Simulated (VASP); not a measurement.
# LaIn (Pm-3m) in VASP: electric field gradients with LDA+U

Aim: the electric field gradients of LaIn with LDA+U.

Everything below comes from runs of VASP 6.6.1. Logs are shortened: lines on timing, memory, paths and dates and some standing lists are left out, and cuts for length are marked.

**1. The crystal as given**

It takes space group Pm-3m (No. 221, cubic). Conventional cell: a = 3.954 Å, b = 3.954 Å, c = 3.954 Å, α = 90.00°, β = 90.00°, γ = 90.00°. La (site symmetry m-3m) has 8 In at 3.42 Å as nearest neighbours. In (site symmetry m-3m) has 8 La at 3.42 Å as nearest neighbours.

The cell comes from a database or a generator and needn't be the stable form of this composition.

**2. Electric field gradients, LDA+U**

Input file INCAR:

```
SYSTEM = LaIn
PREC     = Accurate       ! precision mode
ENCUT    = 520            ! plane-wave cutoff, eV
EDIFF    = 1E-8           ! SCF threshold, eV
ISMEAR   = -1             ! smearing method
SIGMA    = 0.05           ! smearing width, eV
LREAL    = .False.        ! projectors in reciprocal space
LASPH    = .True.         ! aspherical terms in the spheres
NELM     = 150            ! most SCF steps
ALGO     = Normal         ! electronic algorithm
ISIF     = 2              ! what is computed and relaxed
LWAVE    = .False.        ! write WAVECAR
LCHARG   = .False.        ! write CHGCAR
LMAXMIX  = 6              ! l up to which the mixer works
LDAU     = .True.         ! DFT+U
LDAUTYPE = 2            
LDAUL    = 3 -1           ! shell
LDAUU    = 6 0            ! U, eV
LDAUJ    = 0 0          
LDAUPRINT= 1            
GGA      = CA             ! functional
LEFG     = .True.       
NBANDS   = 19             ! bands
```

Input file KPOINTS:

```
regular mesh
0
Gamma
  10 10 10
  0 0 0
```

Input file POSCAR:

```
LaIn
1.0
    3.9540772400      0.0000000000      0.0000000000
    0.0000000000      3.9540772400      0.0000000000
    0.0000000000      0.0000000000      3.9540772400
La In
1 1
Direct
    0.5000000000      0.5000000000      0.5000000000
    0.0000000000      0.0000000000      0.0000000000
```

Potentials or basis: VASP PAW LDA potentials, release 64 (La, In_d).

Started as:

```bash
$ cat potpaw_LDA.64/La/POTCAR potpaw_LDA.64/In_d/POTCAR > POTCAR
$ mpirun -np 1 vasp_std > vasp.out
```

OUTCAR:

```text
SYSTEM = LaIn
   PREC = Accurate
   ENCUT = 520
   EDIFF = 1E-8
   ISMEAR = -1
   LREAL = .False.
   LASPH = .True.
   NELM = 150
   ISIF = 2
   GGA = CA

 ion  position               nearest neighbor table
   1  0.500  0.500  0.500-   2 3.42   2 3.42   2 3.42   2 3.42   2 3.42   2 3.42   2 3.42   2 3.42

   2  0.000  0.000  0.000-   1 3.42   1 3.42   1 3.42   1 3.42   1 3.42   1 3.42   1 3.42   1 3.42

  LATTYP: Found a simple cubic cell.
 ALAT       =     3.9540772400

  Lattice vectors:

 A1 = (   3.9540772400,   0.0000000000,   0.0000000000)
 A2 = (   0.0000000000,   3.9540772400,   0.0000000000)
 A3 = (   0.0000000000,   0.0000000000,   3.9540772400)

Analysis of symmetry for initial positions (statically):
=====================================================================
 Subroutine PRICEL returns:
 Original cell was already a primitive cell.

 Routine SETGRP: Setting up the symmetry group for a
 simple cubic supercell.

 Subroutine GETGRP returns: Found 48 space group operations
 (whereof 48 operations were pure point group operations)
 out of a pool of 48 trial point group operations.

The static configuration has the point symmetry O_h .

Analysis of symmetry for dynamics (positions and initial velocities):
=====================================================================
 Subroutine PRICEL returns:
 Original cell was already a primitive cell.

 Routine SETGRP: Setting up the symmetry group for a
 simple cubic supercell.

 Subroutine GETGRP returns: Found 48 space group operations
 (whereof 48 operations were pure point group operations)
 out of a pool of 48 trial point group operations.

The dynamic configuration has the point symmetry O_h .

 Subroutine INISYM returns: Found 48 space group operations
 (whereof 48 operations are pure point group operations),
 and found     1 'primitive' translations

----------------------------------------------------------------------------------------

                                     Primitive cell

  volume of cell :      61.8209

  direct lattice vectors                    reciprocal lattice vectors
     3.954077240  0.000000000  0.000000000     0.252903507  0.000000000  0.000000000
     0.000000000  3.954077240  0.000000000     0.000000000  0.252903507  0.000000000
     0.000000000  0.000000000  3.954077240     0.000000000  0.000000000  0.252903507

  length of vectors
     3.954077240  3.954077240  3.954077240     0.252903507  0.252903507  0.252903507

  position of ions in fractional coordinates (direct lattice)
     0.500000000  0.500000000  0.500000000
     0.000000000  0.000000000  0.000000000

  ion indices of the primitive-cell ions
   primitive index   ion index
                 1           1
                 2           2

----------------------------------------------------------------------------------------

 KPOINTS: regular mesh

Automatic generation of k-mesh.
 Grid dimensions read from file:
 generate k-points for:   10   10   10

 Generating k-lattice:

  Cartesian coordinates                     Fractional coordinates (reciprocal lattice)
     0.025290351  0.000000000  0.000000000     0.100000000  0.000000000  0.000000000
     0.000000000  0.025290351  0.000000000     0.000000000  0.100000000  0.000000000
     0.000000000  0.000000000  0.025290351     0.000000000  0.000000000  0.100000000

  Length of vectors
     0.025290351  0.025290351  0.025290351

  Shift w.r.t. Gamma in fractional coordinates (k-lattice)
     0.000000000  0.000000000  0.000000000

 Subroutine IBZKPT returns following result:
[... 87 lines left out ...]
 maximum number of plane-waves:      1743
 NGX is ok and might be reduce to    30
   NGX = 15   NGY = 15   NGZ = 15

atom =   1  type =  1  l = 3

 onsite density matrix

spin component  1

  0.0019 -0.0000 -0.0013  0.0000 -0.0000  0.0000  0.0000
 -0.0000  0.0029 -0.0000 -0.0000 -0.0000  0.0000  0.0000
 -0.0013 -0.0000  0.0025  0.0000 -0.0000 -0.0000  0.0000
  0.0000 -0.0000  0.0000  0.0009  0.0000  0.0000 -0.0000
 -0.0000 -0.0000 -0.0000  0.0000  0.0025  0.0000  0.0013
  0.0000  0.0000 -0.0000  0.0000  0.0000  0.0035 -0.0000
  0.0000  0.0000  0.0000 -0.0000  0.0013 -0.0000  0.0019

spin component  2

  0.0019 -0.0000 -0.0013  0.0000 -0.0000  0.0000  0.0000
 -0.0000  0.0029 -0.0000 -0.0000 -0.0000  0.0000  0.0000
 -0.0013 -0.0000  0.0025  0.0000 -0.0000 -0.0000  0.0000
  0.0000 -0.0000  0.0000  0.0009  0.0000  0.0000 -0.0000
 -0.0000 -0.0000 -0.0000  0.0000  0.0025  0.0000  0.0013
  0.0000  0.0000 -0.0000  0.0000  0.0000  0.0035 -0.0000
  0.0000  0.0000  0.0000 -0.0000  0.0013 -0.0000  0.0019

 occupancies and eigenvectors

  o =  0.0009  v =  0.7825  0.0000  0.6061 -0.0272  0.0855 -0.0000 -0.1104  0.0000  0.0000  0.0000  0.0000  0.0000  0.0000  0.0000      0.0000  0.0000  0.0000  0.0000  0.0000  0.0000  0.0000  0.0000  0.0000  0.0000  0.0000  0.0000  0.0000  0.0000
  o =  0.0009  v =  0.0000  0.0000  0.0000  0.0000  0.0000  0.0000  0.0000  0.7825  0.0000  0.6061 -0.0272  0.0855 -0.0000 -0.1104      0.0000  0.0000  0.0000  0.0000  0.0000  0.0000  0.0000  0.0000  0.0000  0.0000  0.0000  0.0000  0.0000  0.0000
  o =  0.0009  v = -0.1117 -0.0000 -0.0865 -0.0707  0.6047 -0.0000 -0.7806  0.0000  0.0000  0.0000  0.0000  0.0000  0.0000  0.0000      0.0000  0.0000  0.0000  0.0000  0.0000  0.0000  0.0000  0.0000  0.0000  0.0000  0.0000  0.0000  0.0000  0.0000
  o =  0.0009  v =  0.0000  0.0000  0.0000  0.0000  0.0000  0.0000  0.0000 -0.1117 -0.0000 -0.0865 -0.0707  0.6047 -0.0000 -0.7806      0.0000  0.0000  0.0000  0.0000  0.0000  0.0000  0.0000  0.0000  0.0000  0.0000  0.0000  0.0000  0.0000  0.0000
  o =  0.0009  v = -0.0134 -0.0000 -0.0104 -0.9971 -0.0452  0.0000  0.0584  0.0000  0.0000  0.0000  0.0000  0.0000  0.0000  0.0000      0.0000  0.0000  0.0000  0.0000  0.0000  0.0000  0.0000  0.0000  0.0000  0.0000  0.0000  0.0000  0.0000  0.0000
  o =  0.0009  v =  0.0000  0.0000  0.0000  0.0000  0.0000  0.0000  0.0000 -0.0134 -0.0000 -0.0104 -0.9971 -0.0452  0.0000  0.0584      0.0000  0.0000  0.0000  0.0000  0.0000  0.0000  0.0000  0.0000  0.0000  0.0000  0.0000  0.0000  0.0000  0.0000
  o =  0.0029  v =  0.0000  1.0000 -0.0000 -0.0000  0.0000  0.0000 -0.0000  0.0000  0.0000  0.0000  0.0000  0.0000  0.0000  0.0000      0.0000  0.0000  0.0000  0.0000  0.0000  0.0000  0.0000  0.0000  0.0000  0.0000  0.0000  0.0000  0.0000  0.0000
  o =  0.0029  v =  0.0000  0.0000  0.0000  0.0000  0.0000  0.0000  0.0000  0.0000  1.0000 -0.0000 -0.0000  0.0000  0.0000 -0.0000      0.0000  0.0000  0.0000  0.0000  0.0000  0.0000  0.0000  0.0000  0.0000  0.0000  0.0000  0.0000  0.0000  0.0000
  o =  0.0035  v =  0.0000  0.0000  0.0000 -0.0000  0.0021 -1.0000  0.0016  0.0000  0.0000  0.0000  0.0000  0.0000  0.0000  0.0000      0.0000  0.0000  0.0000  0.0000  0.0000  0.0000  0.0000  0.0000  0.0000  0.0000  0.0000  0.0000  0.0000  0.0000
  o =  0.0035  v =  0.0000  0.0000  0.0000  0.0000  0.0000  0.0000  0.0000  0.0000  0.0000  0.0000 -0.0000  0.0021 -1.0000  0.0016      0.0000  0.0000  0.0000  0.0000  0.0000  0.0000  0.0000  0.0000  0.0000  0.0000  0.0000  0.0000  0.0000  0.0000
  o =  0.0035  v =  0.6124 -0.0000 -0.7906 -0.0000  0.0000  0.0000  0.0000  0.0000  0.0000  0.0000  0.0000  0.0000  0.0000  0.0000      0.0000  0.0000  0.0000  0.0000  0.0000  0.0000  0.0000  0.0000  0.0000  0.0000  0.0000  0.0000  0.0000  0.0000
  o =  0.0035  v =  0.0000  0.0000  0.0000  0.0000  0.0000  0.0000  0.0000  0.6124 -0.0000 -0.7906 -0.0000  0.0000  0.0000  0.0000      0.0000  0.0000  0.0000  0.0000  0.0000  0.0000  0.0000  0.0000  0.0000  0.0000  0.0000  0.0000  0.0000  0.0000
  o =  0.0035  v =  0.0000  0.0000  0.0000  0.0000  0.0000  0.0000  0.0000  0.0000 -0.0000  0.0000  0.0000  0.7906  0.0026  0.6124      0.0000  0.0000  0.0000  0.0000  0.0000  0.0000  0.0000  0.0000  0.0000  0.0000  0.0000  0.0000  0.0000  0.0000
  o =  0.0035  v =  0.0000 -0.0000  0.0000  0.0000  0.7906  0.0026  0.6124  0.0000  0.0000  0.0000  0.0000  0.0000  0.0000  0.0000      0.0000  0.0000  0.0000  0.0000  0.0000  0.0000  0.0000  0.0000  0.0000  0.0000  0.0000  0.0000  0.0000  0.0000

 number of electron      24.0000015 magnetization

 Free energy of the ion-electron system (eV)
  ---------------------------------------------------
  ext. energy  EPLUGINS =         0.00000000
  ---------------------------------------------------
  free energy    TOTEN  =        -9.62955115 eV

  energy without entropy =       -9.61898239  energy(sigma->0) =       -9.62426677

 E-fermi :   7.6697     XC(G=0): -10.1929

 val. band max:        7.6598957868   @ k =   0.4000   0.1000   0.0000
 cond. band min:       7.6944461300   @ k =   0.5000   0.1000   0.1000
 fundamental gap:      0.0345503431
 Fermi energy:         7.6696560221

 k-point     1 :       0.0000    0.0000    0.0000
  band No.  band energies     occupation
      1     -25.3904      2.00000
      2      -8.8644      2.00000
      3      -8.8644      2.00000
      4      -8.8644      2.00000
      5      -6.4643      2.00000
      6      -6.4643      2.00000
[... 505 lines left out ...]
      6      -6.4295      2.00000
[... 11 lines left out ...]
     18      11.6262      0.00000
     19      11.7944      0.00000

 [... further k-points ...]

------------------------ aborting loop because EDIFF is reached ----------------------------------------

  FORCE on cell =-STRESS in cart. coord.  units (eV):
  Direction    XX          YY          ZZ          XY          YZ          ZX
  --------------------------------------------------------------------------------------
  -------------------------------------------------------------------------------------
  Total       -1.2529751     -1.2529751     -1.2529751     -0.0000000     -0.0000000      0.0000000
  in kB      -32.4726394    -32.4726394    -32.4726394     -0.0000000     -0.0000000      0.0000000
  external PRESSURE =     -32.4726394 kB  Pullay stress =       0.0000000 kB

 VOLUME and BASIS-vectors are now :
 -----------------------------------------------------------------------------
  energy-cutoff  :      520.00
  volume of cell :       61.82
      direct lattice vectors                 reciprocal lattice vectors
     3.954077240  0.000000000  0.000000000     0.252903507  0.000000000  0.000000000
     0.000000000  3.954077240  0.000000000     0.000000000  0.252903507  0.000000000
     0.000000000  0.000000000  3.954077240     0.000000000  0.000000000  0.252903507

 POSITION                                       TOTAL-FORCE (eV/Angst)
 -----------------------------------------------------------------------------------
      1.97704      1.97704      1.97704         0.000000      0.000000      0.000000
      0.00000      0.00000      0.00000         0.000000      0.000000      0.000000
 -----------------------------------------------------------------------------------
    total drift:                                0.000000     -0.000000     -0.000000

  FREE ENERGIE OF THE ION-ELECTRON SYSTEM (eV)
  ---------------------------------------------------
  free  energy   TOTEN  =        -9.6295511530 eV

  energy  without entropy=       -9.6189823939  energy(sigma->0) =       -9.62426677

 Electric field gradients (V/A^2)
---------------------------------------------------------------------
 ion       V_xx      V_yy      V_zz      V_xy      V_xz      V_yz
---------------------------------------------------------------------
   1      -0.000    -0.000     0.000     0.000    -0.000    -0.000
   2       0.000    -0.000    -0.000     0.000     0.000    -0.000
---------------------------------------------------------------------

 Electric field gradients after diagonalization (V/A^2)
 (convention: |V_zz| > |V_xx| > |V_yy|)
----------------------------------------------------------------------
 ion       V_xx      V_yy      V_zz     asymmetry (V_yy - V_xx)/ V_zz
----------------------------------------------------------------------
   1      -0.000    -0.000     0.000       0.032
   2      -0.000    -0.000     0.000       0.472
----------------------------------------------------------------------

           NMR quadrupolar parameters

 Cq : quadrupolar parameter    Cq=e*Q*V_zz/h
 eta: asymmetry parameters     (V_yy - V_xx)/ V_zz
 Q  : nuclear electric quadrupole moment in mb (millibarn)
----------------------------------------------------------------------
 ion       Cq(MHz)       eta       Q (mb)
----------------------------------------------------------------------
   1       0.000       0.032       1.000
   2       0.000       0.472       1.000
----------------------------------------------------------------------
```

Run time: 46 s. Hardware: 1 thread of Intel Xeon Platinum 8488C (Sapphire Rapids), shared host; peak memory 0.21 GiB.

What came out:

- Free energy: -9.6296 eV
- Pressure: -3.2 GPa
- Band gap on the k mesh: none (metal or under the smearing width)

Electric field gradients, principal values (V/Å²):
```
atom    Vxx    Vyy    Vzz
1 La  0.000  0.000  0.000
2 In  0.000  0.000  0.000
```

Eigenvalues of the final occupation matrices:
```csv
site,spin,trace,eigenvalues
site 1 f,1,0.02,0.00 0.00 0.00 0.00 0.00 0.00 0.00
site 1 f,2,0.02,0.00 0.00 0.00 0.00 0.00 0.00 0.00
```

Caveat: U without spin polarisation on a metal has little footing; the U is typed as a test and isn't derived for this compound.
